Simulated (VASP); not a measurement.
# TaAgO3 (R3c) in VASP: further runs

TaAgO3 is run at these levels: PBEsol+D4; tasks: single point.

All numbers are computed with VASP 6.6.1; they aren't measurements. Logs are shortened: lines on timing, memory, paths and dates and some standing lists are left out, and cuts for length are marked.

### 1 The cell of the first run

It takes space group R3c (No. 161, trigonal). The conventional cell has a = 5.528 Å, b = 5.528 Å, c = 13.716 Å, α = 90.00°, β = 90.00°, γ = 120.00°. Ta (site symmetry 3) has 6 O at 1.94 to 2.03 Å within 2.6 Å. Ag (site symmetry 3) has 12 O at 2.46 to 3.07 Å within 3.2 Å. O (site symmetry 1) has 2 Ta at 1.94 to 2.03 Å and 1 Ag at 2.46 Å within 2.6 Å.

### 2 Single point, PBEsol+D4

Input file INCAR:

```
ALGO     = Normal         # electronic algorithm
EDIFF    = 1E-6           # SCF threshold, eV
ENCUT    = 600            # plane-wave cutoff, eV
GGA      = PS             # functional
GGA_COMPAT= F            
ISIF     = 2              # what is computed and relaxed
ISMEAR   = 0              # smearing method
IVDW     = 13             # dispersion correction
LASPH    = T              # aspherical terms in the spheres
LCHARG   = F              # write CHGCAR
LREAL    = F              # projectors in reciprocal space
LWAVE    = F              # write WAVECAR
NBANDS   = 51             # bands
NELM     = 120            # most SCF steps
PREC     = Accurate       # precision mode
SIGMA    = 0.01           # smearing width, eV
```

Input file KPOINTS:

```
k-points
0
Gamma
  6 6 6
```

Input file POSCAR:

```
TaAgO3
1.0
    2.7640500000      1.5958300000      4.5719700000
   -2.7640500000      1.5958300000      4.5719700000
    0.0000000000     -3.1916500000      4.5719700000
Ta Ag O
2 2 6
Direct
    0.0000000000      0.0000000000      0.0000000000
    0.5000000000      0.5000000000      0.5000000000
    0.2492000000      0.2492000000      0.2492000000
    0.7492000000      0.7492000000      0.7492000000
    0.8108000000      0.7009000000      0.2413000000
    0.2413000000      0.8108000000      0.7009000000
    0.7009000000      0.2413000000      0.8108000000
    0.7413000000      0.2009000000      0.3108000000
    0.2009000000      0.3108000000      0.7413000000
    0.3108000000      0.7413000000      0.2009000000
```

Potentials or basis: VASP PAW PBE potentials, release 64 (Ta_pv, Ag, O).

Command:

```bash
$ cat potpaw_PBE.64/Ta_pv/POTCAR potpaw_PBE.64/Ag/POTCAR potpaw_PBE.64/O/POTCAR > POTCAR
$ mpirun -np 1 vasp_std > vasp.out
```

OUTCAR:

```text
EDIFF = 1E-6
   ENCUT = 600
   GGA = PS
   ISIF = 2
   ISMEAR = 0
   IVDW = 13
   LASPH = T
   LREAL = F
   NELM = 120
   PREC = Accurate

 ion  position               nearest neighbor table
   1  0.000  0.000  0.000-   7 1.94   6 1.94   5 1.94  10 2.03   8 2.03   9 2.03   4 3.39   4 3.39
                             4 3.39   3 3.39   3 3.39   3 3.39   3 3.42   4 3.44
   2  0.500  0.500  0.500-   8 1.94  10 1.94   9 1.94   6 2.03   7 2.03   5 2.03   3 3.39   3 3.39
                             3 3.39   4 3.39   4 3.39   4 3.39   4 3.42   3 3.44
   3  0.249  0.249  0.249-   5 2.46   7 2.46   6 2.46   2 3.39   2 3.39   2 3.39   1 3.39   1 3.39
                             1 3.39   1 3.42   2 3.44
   4  0.749  0.749  0.749-   9 2.46   8 2.46  10 2.46   1 3.39   1 3.39   1 3.39   2 3.39   2 3.39
                             2 3.39   2 3.42   1 3.44
   5  0.811  0.701  0.241-   1 1.94   2 2.03   3 2.46
   6  0.241  0.811  0.701-   1 1.94   2 2.03   3 2.46
   7  0.701  0.241  0.811-   1 1.94   2 2.03   3 2.46
   8  0.741  0.201  0.311-   2 1.94   1 2.03   4 2.46
   9  0.201  0.311  0.741-   2 1.94   1 2.03   4 2.46
  10  0.311  0.741  0.201-   2 1.94   1 2.03   4 2.46

  LATTYP: Found a trigonal (rhomboedric) cell.
 ALAT       =     5.5758008817
 COS(alpha) =     0.5085174975

  Lattice vectors:

 A1 = (   2.7640500000,   1.5958300000,   4.5719700000)
 A2 = (  -2.7640500000,   1.5958300000,   4.5719700000)
 A3 = (   0.0000000000,  -3.1916500000,   4.5719700000)

Analysis of symmetry for initial positions (statically):
=====================================================================
 Subroutine PRICEL returns:
 Original cell was already a primitive cell.

 Routine SETGRP: Setting up the symmetry group for a
 trigonal (rhombohedral) supercell.

 Subroutine GETGRP returns: Found  6 space group operations
 (whereof  3 operations were pure point group operations)
 out of a pool of 12 trial point group operations.

The static configuration has the point symmetry C_3 .
 The point group associated with its full space group is C_3v.

Analysis of symmetry for dynamics (positions and initial velocities):
=====================================================================
 Subroutine PRICEL returns:
 Original cell was already a primitive cell.

 Routine SETGRP: Setting up the symmetry group for a
 trigonal (rhombohedral) supercell.

 Subroutine GETGRP returns: Found  6 space group operations
 (whereof  3 operations were pure point group operations)
 out of a pool of 12 trial point group operations.

The dynamic configuration has the point symmetry C_3 .
[... 128 lines left out ...]
   NUPDOWN=      -1.0000    fix difference up-down
   EMIN   =  10.00;   EMAX   =-10.00  energy-range for DOS
   EFERMI =   0.00;   METHOD = LEGACY
   ISMEAR =     0;   SIGMA  =   0.01  broadening in eV -4-tet -1-fermi 0-gaus
   EFERMI_NEDOS =   21; number of points for ismear=-14 and -15
   IALGO  =     38    algorithm
   IMIX   =      4    mixing-type and parameters
     AMIX     =   0.40;   BMIX     =  1.00
     AMIX_MAG =   1.60;   BMIX_MAG =  1.00
  volume/ion in A,a.u.               =      12.10        81.65
  Fermi-wavevector in a.u.,A,eV,Ry     =   1.426186  2.695100 27.674327  2.034006
  Thomas-Fermi vector in A             =   2.546490
   LORBIT       =      0    0 simple, 1 ext, 2 COOP (PROOUT), +10 PAW based schemes
   GGA     = PS    functional components
   LHFCALC =     F    Hartree Fock is set to
   AEXX    =    0.0000 exact exchange contribution
   IVDW    =    13    specifies the selected vdW correction
   LEPSILON=     F    determine dielectric tensor
   LRPA    =     F    only Hartree local field effects (RPA)
 non-spin polarized calculation
 Gauss-broadening in eV      SIGMA  =   0.01
  energy-cutoff  :      600.00
  volume of cell :      121.00
 maximum number of plane-waves:      4050
 NGX is ok and might be reduce to    48
   NGX = 23   NGY = 23   NGZ = 23

 number of electron      79.9999998 magnetization

 Free energy of the ion-electron system (eV)
  ---------------------------------------------------
  ext. energy  EPLUGINS =         0.00000000
  ---------------------------------------------------
  free energy    TOTEN  =       -82.91443065 eV

  energy without entropy =      -82.91443065  energy(sigma->0) =      -82.91443065

 E-fermi :   3.9363     XC(G=0): -11.8811

 val. band max:        3.8586693539   @ k =  -0.3333   0.1667   0.1667
 cond. band min:       5.8215667460   @ k =   0.5000   0.5000   0.0000
 fundamental gap:      1.9628973920
 Fermi energy:         3.9362934286

 k-point     1 :       0.0000    0.0000    0.0000
  band No.  band energies     occupation
      1     -30.7712      2.00000
      2     -30.7712      2.00000
      3     -30.7647      2.00000
      4     -30.6772      2.00000
      5     -30.6772      2.00000
      6     -30.6689      2.00000
[... 1285 lines left out ...]
     50      11.2695      0.00000
     51      11.4052      0.00000

 [... further k-points ...]

------------------------ aborting loop because EDIFF is reached ----------------------------------------

  DFT-D4 for vdW energy calculation

  Edisp (eV):   -1.44566

  FORCE on cell =-STRESS in cart. coord.  units (eV):
  Direction    XX          YY          ZZ          XY          YZ          ZX
  --------------------------------------------------------------------------------------
  -------------------------------------------------------------------------------------
  Total      -1.32326    -1.32327    -0.75228    -0.00000    -0.00000     0.00000
  in kB     -17.52148   -17.52152    -9.96105    -0.00000    -0.00001     0.00000
  external pressure =      -15.00 kB  Pullay stress =        0.00 kB

 VOLUME and BASIS-vectors are now :
 -----------------------------------------------------------------------------
  energy-cutoff  :      600.00
  volume of cell :      121.00
      direct lattice vectors                 reciprocal lattice vectors
     2.764050000  1.595830000  4.571970000     0.180893978  0.104439079  0.072907955
    -2.764050000  1.595830000  4.571970000    -0.180893978  0.104439079  0.072907955
     0.000000000 -3.191650000  4.571970000     0.000000000 -0.208878157  0.072908184

 POSITION                                       TOTAL-FORCE (eV/Angst)
 -----------------------------------------------------------------------------------
      0.00000      0.00000      0.00000        -0.000000      0.000000      0.372230
      0.00000      0.00001      6.85796        -0.000000      0.000000      0.372230
      0.00000      0.00000      3.41800        -0.000000     -0.000000     -0.018446
      0.00000      0.00001     10.27596        -0.000000     -0.000000     -0.018446
      0.30377      1.64227      8.01466         0.194278     -0.760008     -0.117928
     -1.57413     -0.55805      8.01466         0.561047      0.548254     -0.117928
      1.27036     -1.08420      8.01466        -0.755325      0.211754     -0.117928
      1.49369      0.51163      5.72868         0.755325      0.211754     -0.117928
     -0.30377     -1.54938      5.72868        -0.194278     -0.760008     -0.117928
     -1.18992      1.03777      5.72868        -0.561047      0.548254     -0.117928
 -----------------------------------------------------------------------------------
    total drift:                                0.000000      0.000022     -0.000495

  FREE ENERGIE OF THE ION-ELECTRON SYSTEM (eV)
  ---------------------------------------------------
  free  energy   TOTEN  =       -84.3600878924 eV

  energy  without entropy=      -84.3600878924  energy(sigma->0) =      -84.36008789
```

OSZICAR:

```text
N       E                     dE             d eps       ncg     rms          rms(c)
DAV:   1     0.774713077640E+03    0.77471E+03   -0.46969E+04  3264   0.178E+03
DAV:   2    -0.331421761762E+02   -0.80786E+03   -0.76390E+03  3622   0.461E+02
DAV:   3    -0.967542645760E+02   -0.63612E+02   -0.62767E+02  3859   0.129E+02
DAV:   4    -0.978330803563E+02   -0.10788E+01   -0.10753E+01  3704   0.179E+01
DAV:   5    -0.978477611830E+02   -0.14681E-01   -0.14671E-01  3786   0.198E+00    0.489E+01
DAV:   6    -0.834442276422E+02    0.14404E+02   -0.67521E+01  4093   0.455E+01    0.196E+01
DAV:   7    -0.830807855351E+02    0.36344E+00   -0.43464E+00  3687   0.129E+01    0.132E+01
DAV:   8    -0.829542895688E+02    0.12650E+00   -0.10367E+00  3477   0.603E+00    0.296E+00
DAV:   9    -0.829178673446E+02    0.36422E-01   -0.92363E-02  3489   0.195E+00    0.613E-01
DAV:  10    -0.829146272769E+02    0.32401E-02   -0.30216E-02  3600   0.926E-01    0.215E-01
DAV:  11    -0.829145059494E+02    0.12133E-03   -0.11700E-03  3646   0.203E-01    0.778E-02
DAV:  12    -0.829144627400E+02    0.43209E-04   -0.58696E-05  3736   0.365E-02    0.623E-02
DAV:  13    -0.829144297538E+02    0.32986E-04   -0.15717E-04  3522   0.716E-02    0.109E-02
DAV:  14    -0.829144306550E+02   -0.90117E-06   -0.67874E-06  3658   0.147E-02
   1 F= -.84360088E+02 E0= -.84360088E+02  d E =-.106346E-29
```

Run time: 4.2 min. Hardware: 1 thread of AMD EPYC 7R13 (Zen 3), shared host; peak memory 0.4 GiB.

Results:

```
Free energy                : -84.3601 eV
Pressure                   : -1.5 GPa
Largest force              : 0.793 eV/Å
Band gap on the k mesh     : 1.96 eV (least direct gap 2.05 eV)
Dispersion energy per atom : -0.145 eV
```

Forces on the atoms (eV/Å):
```
Ta   0.000  0.000  0.372
Ta   0.000  0.000  0.372
Ag   0.000  0.000 -0.018
Ag   0.000  0.000 -0.018
O    0.194 -0.760 -0.118
O    0.561  0.548 -0.118
O   -0.755  0.212 -0.118
O    0.755  0.212 -0.118
O   -0.194 -0.760 -0.118
O   -0.561  0.548 -0.118
```

Stress tensor (GPa, compression positive):
```
-1.75  0.00  0.00
 0.00 -1.75  0.00
 0.00  0.00 -1.00
```

Levels at points of the mesh, in eV from the valence-band top:
```
           k point  band 38  band 39  band 40  band 41  band 42  band 43
(0.00, 0.00, 0.00)    -0.55    -0.17    -0.17     2.05     2.16     2.16
(0.50, 0.00, 0.00)    -0.26    -0.06    -0.06     3.49     3.49     4.11
(0.50, 0.50, 0.00)    -0.18    -0.11    -0.09     1.96     4.02     4.29
(0.50, 0.50, 0.50)    -0.23    -0.23    -0.23     3.43     3.43     4.29
```

Caveat: the PAW data sets were made with another functional, which shifts forces and pressure a little; spin-orbit coupling is left out, which moves the levels of the heavy elements. A k mesh can miss the band edges.

### 3 Single point, PBEsol+D4

Input file INCAR:

```
SYSTEM = TaAgO3
PREC = Accurate
ENCUT = 600
EDIFF = 1E-6
ISMEAR = 0
SIGMA = 0.01
LREAL = .False.
LASPH = .True.
NELM = 120
ALGO = Normal
ISIF = 2
LWAVE = .False.
LCHARG = .False.
GGA = PS
IVDW = 13
NBANDS = 51
GGA_COMPAT = .False.
```

Input file KPOINTS:

```
Automatic mesh
0
Gamma
  6 6 6
  0 0 0
```

POSCAR is that of step 2.

Potentials or basis: VASP PAW PBE potentials, release 64 (Ta_pv, Ag, O).

Command:

```bash
$ cat potpaw_PBE.64/Ta_pv/POTCAR potpaw_PBE.64/Ag/POTCAR potpaw_PBE.64/O/POTCAR > POTCAR
$ mpirun -np 1 vasp_std > vasp.out
```

OUTCAR:

```text
SYSTEM = TaAgO3
   PREC = Accurate
   ENCUT = 600
   EDIFF = 1E-6
   ISMEAR = 0
   LREAL = .False.
   LASPH = .True.
   NELM = 120
   ISIF = 2
   GGA = PS
   IVDW = 13

 ion  position               nearest neighbor table
   1  0.000  0.000  0.000-   7 1.94   6 1.94   5 1.94  10 2.03   8 2.03   9 2.03   4 3.39   4 3.39
                             4 3.39   3 3.39   3 3.39   3 3.39   3 3.42   4 3.44
   2  0.500  0.500  0.500-   8 1.94  10 1.94   9 1.94   6 2.03   7 2.03   5 2.03   3 3.39   3 3.39
                             3 3.39   4 3.39   4 3.39   4 3.39   4 3.42   3 3.44
   3  0.249  0.249  0.249-   5 2.46   7 2.46   6 2.46   2 3.39   2 3.39   2 3.39   1 3.39   1 3.39
                             1 3.39   1 3.42   2 3.44
[... 1533 lines left out ...]
  energy-cutoff  :      600.00
  volume of cell :      121.00
      direct lattice vectors                 reciprocal lattice vectors
     2.764050000  1.595830000  4.571970000     0.180893978  0.104439079  0.072907955
    -2.764050000  1.595830000  4.571970000    -0.180893978  0.104439079  0.072907955
     0.000000000 -3.191650000  4.571970000     0.000000000 -0.208878157  0.072908184

 POSITION                                       TOTAL-FORCE (eV/Angst)
 -----------------------------------------------------------------------------------
      0.00000      0.00000      0.00000        -0.000000      0.000000      0.372230
      0.00000      0.00001      6.85796        -0.000000      0.000000      0.372230
      0.00000      0.00000      3.41800        -0.000000     -0.000000     -0.018446
      0.00000      0.00001     10.27596        -0.000000     -0.000000     -0.018446
      0.30377      1.64227      8.01466         0.194278     -0.760008     -0.117928
     -1.57413     -0.55805      8.01466         0.561047      0.548254     -0.117928
      1.27036     -1.08420      8.01466        -0.755325      0.211754     -0.117928
      1.49369      0.51163      5.72868         0.755325      0.211754     -0.117928
     -0.30377     -1.54938      5.72868        -0.194278     -0.760008     -0.117928
     -1.18992      1.03777      5.72868        -0.561047      0.548254     -0.117928
 -----------------------------------------------------------------------------------
    total drift:                                0.000000      0.000022     -0.000495

  FREE ENERGIE OF THE ION-ELECTRON SYSTEM (eV)
  ---------------------------------------------------
  free  energy   TOTEN  =       -84.3600878924 eV

  energy  without entropy=      -84.3600878924  energy(sigma->0) =      -84.36008789
```

OSZICAR:

```text
N       E                     dE             d eps       ncg     rms          rms(c)
DAV:   1     0.774713077640E+03    0.77471E+03   -0.46969E+04  3264   0.178E+03
DAV:   2    -0.331421761762E+02   -0.80786E+03   -0.76390E+03  3622   0.461E+02
DAV:   3    -0.967542645760E+02   -0.63612E+02   -0.62767E+02  3859   0.129E+02
DAV:   4    -0.978330803563E+02   -0.10788E+01   -0.10753E+01  3704   0.179E+01
DAV:   5    -0.978477611830E+02   -0.14681E-01   -0.14671E-01  3786   0.198E+00    0.489E+01
DAV:   6    -0.834442276422E+02    0.14404E+02   -0.67521E+01  4093   0.455E+01    0.196E+01
DAV:   7    -0.830807855351E+02    0.36344E+00   -0.43464E+00  3687   0.129E+01    0.132E+01
DAV:   8    -0.829542895688E+02    0.12650E+00   -0.10367E+00  3477   0.603E+00    0.296E+00
DAV:   9    -0.829178673446E+02    0.36422E-01   -0.92363E-02  3489   0.195E+00    0.613E-01
DAV:  10    -0.829146272769E+02    0.32401E-02   -0.30216E-02  3600   0.926E-01    0.215E-01
DAV:  11    -0.829145059494E+02    0.12133E-03   -0.11700E-03  3646   0.203E-01    0.778E-02
DAV:  12    -0.829144627400E+02    0.43209E-04   -0.58696E-05  3736   0.365E-02    0.623E-02
DAV:  13    -0.829144297538E+02    0.32986E-04   -0.15717E-04  3522   0.716E-02    0.109E-02
DAV:  14    -0.829144306550E+02   -0.90117E-06   -0.67874E-06  3658   0.147E-02
   1 F= -.84360088E+02 E0= -.84360088E+02  d E =-.106346E-29
```

stdout:

```text
POSCAR found type information on POSCAR TaAgO
 POSCAR found :  3 types and      10 ions
 scaLAPACK will be used
 -----------------------------------------------------------------------------
|                                                                             |
|                                                                             |
|     You enforced a specific xc type in the INCAR file but a different       |
|     I HOPE YOU KNOW WHAT YOU ARE DOING!                                     |
|                                                                             |
 -----------------------------------------------------------------------------

 LDA part: xc-table for (Slater+PW92), standard interpolation
 POSCAR, INCAR and KPOINTS ok, starting setup
 FFT: planning ... GRIDC
 FFT: planning ... GRID_SOFT
 FFT: planning ... GRID
 WAVECAR not read
 entering main loop
```

Wall time 4.2 min (1 thread of AMD EPYC 7R13 (Zen 3), shared host); peak memory 0.4 GiB.

Results:

```
Free energy                : -84.3601 eV
Pressure                   : -1.5 GPa
Largest force              : 0.793 eV/Å
Band gap on the k mesh     : 1.96 eV (least direct gap 2.05 eV)
Dispersion energy per atom : -0.145 eV
```

Forces on the atoms (eV/Å):
```
Ta   0.000  0.000  0.372
Ta   0.000  0.000  0.372
Ag   0.000  0.000 -0.018
Ag   0.000  0.000 -0.018
O    0.194 -0.760 -0.118
O    0.561  0.548 -0.118
O   -0.755  0.212 -0.118
O    0.755  0.212 -0.118
O   -0.194 -0.760 -0.118
O   -0.561  0.548 -0.118
```

Stress tensor (GPa, compression positive):
```
-1.75  0.00  0.00
 0.00 -1.75  0.00
 0.00  0.00 -1.00
```

Levels at points of the mesh, in eV from the valence-band top:
| k point | band 37 | band 38 | band 39 | band 40 | band 41 | band 42 | band 43 | band 44 |
| --- | --- | --- | --- | --- | --- | --- | --- | --- |
| (0.00, 0.00, 0.00) | -0.77 | -0.55 | -0.17 | -0.17 | 2.05 | 2.16 | 2.16 | 2.23 |
| (0.50, 0.00, 0.00) | -0.26 | -0.26 | -0.06 | -0.06 | 3.49 | 3.49 | 4.11 | 4.11 |
| (0.50, 0.50, 0.00) | -0.21 | -0.18 | -0.11 | -0.09 | 1.96 | 4.02 | 4.29 | 4.48 |
| (0.50, 0.50, 0.50) | -0.23 | -0.23 | -0.23 | -0.23 | 3.43 | 3.43 | 4.29 | 4.29 |

Caveat: the PAW data sets were made with another functional, which shifts forces and pressure a little; spin-orbit coupling is left out, which moves the levels of the heavy elements.
